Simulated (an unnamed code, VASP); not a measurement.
# Cross-check of HfC between VASP and the unnamed code

Aim: how closely do two programs agree when they are given the same cell, functional and k mesh? The cell is taken from a series of runs on this material, whose earlier steps may have relaxed, scaled, displaced or heated it; both programs get it as it stands.

Calculated with the unnamed code; plane waves, with VASP 6.6.1 beside it; PBEsol.

### 1. The starting structure

Symmetry: Fm-3m, No. 225, cubic system. The conventional cell has a = 4.607 Å, b = 4.607 Å, c = 4.607 Å, α = 90.00°, β = 90.00°, γ = 90.00°. Nearest to Hf lie 6 C at 2.30 Å. Nearest to C lie 6 Hf at 2.30 Å. Farther neighbours are not listed.

Coordinates:

```xyz
2
Lattice="0.0000 2.3036 2.3036 2.3036 0.0000 2.3036 2.3036 2.3036 0.0000" Properties=species:S:1:pos:R:3 pbc="T T T"
Hf    2.3036    2.3036    2.3036
C     0.0000    0.0000    0.0000
```

### 2. VASP: zone-centre phonons, PBEsol

Second derivatives magnify differences that forces hide, and they need a tight electronic threshold.

Lines of VASP's logs that name or quote its potential files are left out.

File INCAR:

```
SYSTEM = HfC
PREC = Accurate
ENCUT = 600
EDIFF = 1E-08
NELM = 120
ISMEAR = 1
SIGMA = 0.2
LREAL = .FALSE.
ALGO = Normal
GGA = PS
NBANDS = 13
LASPH = .TRUE.
LORBIT = 11
LWAVE = .FALSE.
LCHARG = .FALSE.
ISIF = 2
IBRION = 8
GGA_COMPAT = .FALSE.
KPAR = 2
```

File POSCAR:

```
HfC
1.0
    0.0000000000      2.3035800805      2.3035800805
    2.3035800805      0.0000000000      2.3035800805
    2.3035800805      2.3035800805      0.0000000000
Hf C
1 1
Direct
    0.5000000000      0.5000000000      0.5000000000
    0.0000000000      0.0000000000      0.0000000000
```

File KPOINTS:

```
Automatic mesh
0
Gamma
16 16 16
0 0 0
```

The projector-augmented-wave data sets are Hf_pv and C (PBE family, release 64).

The run is started by

```console
> mpirun -np 2 vasp_std
```

Numbers of over 12 decimals in the logs are rounded to 6 here.

The log of the run:

```text
[banner, memory and clock lines left out]
running    2 mpi-ranks, on    1 nodes
 distrk:  each k-point on    1 cores,    2 groups
 distr:  one band on    1 cores,    1 groups

 POSCAR found type information on POSCAR HfC
 POSCAR found :  2 types and       2 ions
|                                                                             |
|               ----> ADVICE to this user running VASP <----                  |
|                                                                             |
|     You enforced a specific xc type in the INCAR file but a different       |
|     [... a line on the potential file left out ...]
|     I HOPE YOU KNOW WHAT YOU ARE DOING!                                     |
|                                                                             |

 LDA part: xc-table for (Slater+PW92), standard interpolation
 POSCAR, INCAR and KPOINTS ok, starting setup
 FFT: planning ... GRIDC
 FFT: planning ... GRID_SOFT
 FFT: planning ... GRID
 WAVECAR not read
 entering main loop
       N       E                     dE             d eps       ncg     rms          rms(c)
DAV:   1     0.244949852184E+02    0.24495E+02   -0.86189E+03  3778   0.119E+03
DAV:   2    -0.233116119405E+02   -0.47807E+02   -0.44877E+02  4763   0.222E+02
DAV:   3    -0.250661025365E+02   -0.17545E+01   -0.17433E+01  4683   0.301E+01
DAV:   4    -0.250761005423E+02   -0.99980E-02   -0.99968E-02  4168   0.268E+00
DAV:   5    -0.250761682467E+02   -0.67704E-04   -0.67703E-04  4703   0.205E-01    0.609E+01
DAV:   6    -0.222673091582E+02    0.28089E+01   -0.12091E+01  4310   0.186E+01    0.429E+01
DAV:   7    -0.222129136063E+02    0.54396E-01   -0.52794E-01  4350   0.527E+00    0.239E+01
DAV:   8    -0.222015384481E+02    0.11375E-01   -0.55574E-02  4505   0.190E+00    0.494E+00
DAV:   9    -0.221966343797E+02    0.49041E-02   -0.22505E-02  4435   0.829E-01    0.189E+00
DAV:  10    -0.221962223809E+02    0.41200E-03   -0.16980E-03  4535   0.303E-01    0.715E-02
DAV:  11    -0.221962187025E+02    0.36785E-05   -0.78861E-05  4330   0.823E-02    0.138E-02
DAV:  12    -0.221962180812E+02    0.62124E-06   -0.31606E-06  4742   0.146E-02    0.957E-03
DAV:  13    -0.221962179240E+02    0.15729E-06   -0.24708E-07  4590   0.361E-03    0.211E-03
DAV:  14    -0.221962179091E+02    0.14816E-07   -0.18705E-08  3806   0.111E-03    0.141E-03
DAV:  15    -0.221962179268E+02   -0.17668E-07   -0.52141E-09  2185   0.624E-04    0.185E-04
DAV:  16    -0.221962179261E+02    0.66825E-09   -0.63326E-10  1985   0.238E-04
   1 F= -.22196218E+02 E0= -.22195922E+02  d E =-.887074E-03
 Linear response reoptimize wavefunctions to high precision
DAV:   1    -0.221962179247E+02    0.14199E-08   -0.31664E-11  2190   0.538E-05
DAV:   2    -0.221962179247E+02   -0.11596E-10   -0.38406E-12  1915   0.171E-05
 Linear response DOF=           2
 Linear response progress:
  Degree of freedom:   1/  2
       N       E                     dE             d eps       ncg     rms          rms(c)
RMM:   1    -0.215240341423E+00   -0.21524E+00    0.37383E+00 10137   0.120E+01
RMM:   2    -0.211335854147E+00    0.39045E-02   -0.31325E-02 14012   0.129E+00    0.527E-01
RMM:   3    -0.210597354654E+00    0.73850E-03   -0.95802E-04 17386   0.156E-01    0.219E-01
RMM:   4    -0.210084519524E+00    0.51284E-03   -0.79531E-05 18654   0.554E-02    0.135E-01
RMM:   5    -0.209632764114E+00    0.45176E-03   -0.29723E-05 18501   0.401E-02    0.134E-02
RMM:   6    -0.209625091545E+00    0.76726E-05   -0.21810E-06 18879   0.105E-02    0.607E-03
RMM:   7    -0.209633538938E+00   -0.84474E-05   -0.77853E-07 19995   0.239E-03    0.609E-03
RMM:   8    -0.209633694397E+00   -0.15546E-06   -0.27119E-06 19660   0.560E-04    0.190E-03
RMM:   9    -0.209634156614E+00   -0.46222E-06   -0.27210E-06 20714   0.266E-04    0.555E-05
RMM:  10    -0.209634469555E+00   -0.31294E-06   -0.17477E-06 20013   0.871E-05    0.179E-05
RMM:  11    -0.209634532608E+00   -0.63053E-07   -0.81740E-07 21668   0.323E-05    0.290E-05
RMM:  12    -0.209634545767E+00   -0.13159E-07   -0.43494E-07 19579   0.137E-05    0.134E-05
RMM:  13    -0.209634551303E+00   -0.55352E-08   -0.22022E-07 17574   0.763E-06    0.121E-05
RMM:  14    -0.209634552663E+00   -0.13605E-08   -0.12923E-07 13503   0.479E-06    0.993E-06
RMM:  15    -0.209634554716E+00   -0.20528E-08   -0.65518E-08 12316   0.356E-06    0.317E-06
 first order change of Fermi-energy   0.21074E-05
 force on displaced ion       1 direction 1 :  -8.399   0.000   0.000
 Linear response progress:
  Degree of freedom:   2/  2
       N       E                     dE             d eps       ncg     rms          rms(c)
RMM:   1    -0.122729850587E+00   -0.12273E+00    0.29716E-02 19934   0.189E+00
RMM:   2    -0.118773099139E+00    0.39568E-02   -0.33784E-03 14558   0.352E-01    0.428E-01
RMM:   3    -0.119143085168E+00   -0.36999E-03   -0.65102E-04 13293   0.147E-01    0.225E-01
RMM:   4    -0.120075898976E+00   -0.93281E-03   -0.39516E-04 13576   0.111E-01    0.387E-02
RMM:   5    -0.120076135434E+00   -0.23646E-06   -0.10426E-05 14988   0.239E-02    0.115E-02
RMM:   6    -0.120075855657E+00    0.27978E-06   -0.38618E-07 15883   0.425E-03    0.448E-03
RMM:   7    -0.120065015746E+00    0.10840E-04   -0.89458E-08 15253   0.208E-03    0.262E-03
RMM:   8    -0.120067900420E+00   -0.28847E-05   -0.96876E-09 16144   0.688E-04    0.375E-04
RMM:   9    -0.120067360572E+00    0.53985E-06    0.49944E-10 16633   0.128E-04    0.172E-04
RMM:  10    -0.120067359164E+00    0.14087E-08    0.55397E-09 17178   0.286E-05    0.620E-05
 first order change of Fermi-energy   0.47009E-03
 force on displaced ion       2 direction 1 :  -8.396   0.000   0.000
 Linear response finished
```

OUTCAR, selected parts (step 2):

```text
ion  position               nearest neighbor table
   1  0.500  0.500  0.500-   2 2.30   2 2.30   2 2.30   2 2.30   2 2.30   2 2.30
   2  0.000  0.000  0.000-   1 2.30   1 2.30   1 2.30   1 2.30   1 2.30   1 2.30

  LATTYP: Found a face centered cubic cell.
 ALAT       =     4.6071601610

 Subroutine GETGRP returns: Found 48 space group operations
 (whereof 48 operations were pure point group operations)

The static configuration has the point symmetry O_h .

 Found    145 irreducible k-points:

   k-points           NKPTS =    145   k-points in BZ     NKDIM =    145   number of bands    NBANDS=     13

   dimension x,y,z NGX =    28 NGY =   28 NGZ =   28
   dimension x,y,z NGXF=    56 NGYF=   56 NGZF=   56

   ENCUT  =  600.0 eV  44.10 Ry    6.64 a.u.   6.51  6.51  6.51*2*pi/ulx,y,z

   NELECT =      14.0000    total number of electrons

 k-points in reciprocal lattice and weights: Automatic mesh
   0.00000000  0.00000000  0.00000000       0.000
   0.06250000  0.00000000  0.00000000       0.002
   0.12500000  0.00000000  0.00000000       0.002
   0.18750000  0.00000000  0.00000000       0.002
   0.25000000  0.00000000  0.00000000       0.002
   0.31250000  0.00000000  0.00000000       0.002
   0.37500000  0.00000000  0.00000000       0.002
   0.43750000  0.00000000  0.00000000       0.002
   0.50000000  0.00000000  0.00000000       0.001
[...]
-0.31250000  0.50000000  0.18750000       0.003
  -0.25000000  0.50000000  0.25000000       0.001

 average (electrostatic) potential at core
       1 -34.9085       2 -47.6447

  Total       -0.0628815     -0.0628815     -0.0628815      0.0000000     -0.0000000      0.0000000
  in kB       -4.1209121     -4.1209121     -4.1209121      0.0000000     -0.0000000      0.0000000
  external PRESSURE =      -4.1209121 kB  Pullay stress =       0.0000000 kB

  energy-cutoff  :      600.00
  volume of cell :       24.45
      direct lattice vectors                 reciprocal lattice vectors
     0.000000000  2.303580081  2.303580081    -0.217053448  0.217053448  0.217053448
     2.303580081  0.000000000  2.303580081     0.217053448 -0.217053448  0.217053448
     2.303580081  2.303580081  0.000000000     0.217053448  0.217053448 -0.217053448

 POSITION                                       TOTAL-FORCE (eV/Angst)
 -----------------------------------------------------------------------------------
      2.30358      2.30358      2.30358        -0.000000      0.000000      0.000000
      0.00000      0.00000      0.00000         0.000000     -0.000000     -0.000000
 -----------------------------------------------------------------------------------
    total drift:                                0.000000      0.000000      0.000000

 Eigenvectors and eigenvalues of the dynamical matrix
 ----------------------------------------------------

   1 f  =   13.503512 THz    84.845069 2PiTHz  450.428679 cm-1    55.846013 meV
             X         Y         Z           dx          dy          dz
      2.303580  2.303580  2.303580     0.216034    0.128057    0.000000
      0.000000  0.000000  0.000000    -0.832658   -0.493571    0.000000

   2 f  =   13.503512 THz    84.845069 2PiTHz  450.428679 cm-1    55.846013 meV
             X         Y         Z           dx          dy          dz
      2.303580  2.303580  2.303580     0.000000    0.000000   -0.251136
      0.000000  0.000000  0.000000     0.000000    0.000000    0.967952

   3 f  =   13.503512 THz    84.845069 2PiTHz  450.428679 cm-1    55.846013 meV
             X         Y         Z           dx          dy          dz
      2.303580  2.303580  2.303580    -0.128057    0.216034    0.000000
      0.000000  0.000000  0.000000     0.493571   -0.832658    0.000000

   4 f/i=    0.000547 THz     0.003436 2PiTHz    0.018239 cm-1     0.002261 meV
             X         Y         Z           dx          dy          dz
      2.303580  2.303580  2.303580     0.044174    0.185141   -0.949053
      0.000000  0.000000  0.000000     0.011461    0.048035   -0.246233

   5 f/i=    0.000547 THz     0.003436 2PiTHz    0.018239 cm-1     0.002261 meV
             X         Y         Z           dx          dy          dz
      2.303580  2.303580  2.303580     0.936431    0.228589    0.088179
      0.000000  0.000000  0.000000     0.242958    0.059308    0.022878

   6 f/i=    0.000547 THz     0.003436 2PiTHz    0.018239 cm-1     0.002261 meV
             X         Y         Z           dx          dy          dz
      2.303580  2.303580  2.303580     0.240992   -0.922172   -0.168680
      0.000000  0.000000  0.000000     0.062526   -0.239258   -0.043764

 ELASTIC MODULI CONTR FROM IONIC RELAXATION (kBar)
 Direction    XX          YY          ZZ          XY          YZ          ZX
 --------------------------------------------------------------------------------
 XX           0.0000      0.0000      0.0000      0.0000      0.0000      0.0000
 YY           0.0000      0.0000      0.0000      0.0000      0.0000      0.0000
 ZZ           0.0000      0.0000      0.0000      0.0000      0.0000      0.0000
 XY           0.0000      0.0000      0.0000      0.0000      0.0000      0.0000
 YZ           0.0000      0.0000      0.0000      0.0000      0.0000      0.0000
 ZX           0.0000      0.0000      0.0000      0.0000      0.0000      0.0000
 --------------------------------------------------------------------------------
```

(Continued in part 2 of 2.)

[Lines on the potential files, build, host, timing and source positions are cut from VASP's logs without a mark.]

[Logs are printed without paths, hosts, clocks, repeated set-up lines and the standing remarks that a program may print on its own settings, such as how far it seeks lower states.]

[Hosts, paths, dates, database ids (printed as entryN), source tags and the programs' standing remarks are cut or masked in the printed files.]

[VASP runs that did not converge can be left out without a line of their own.]
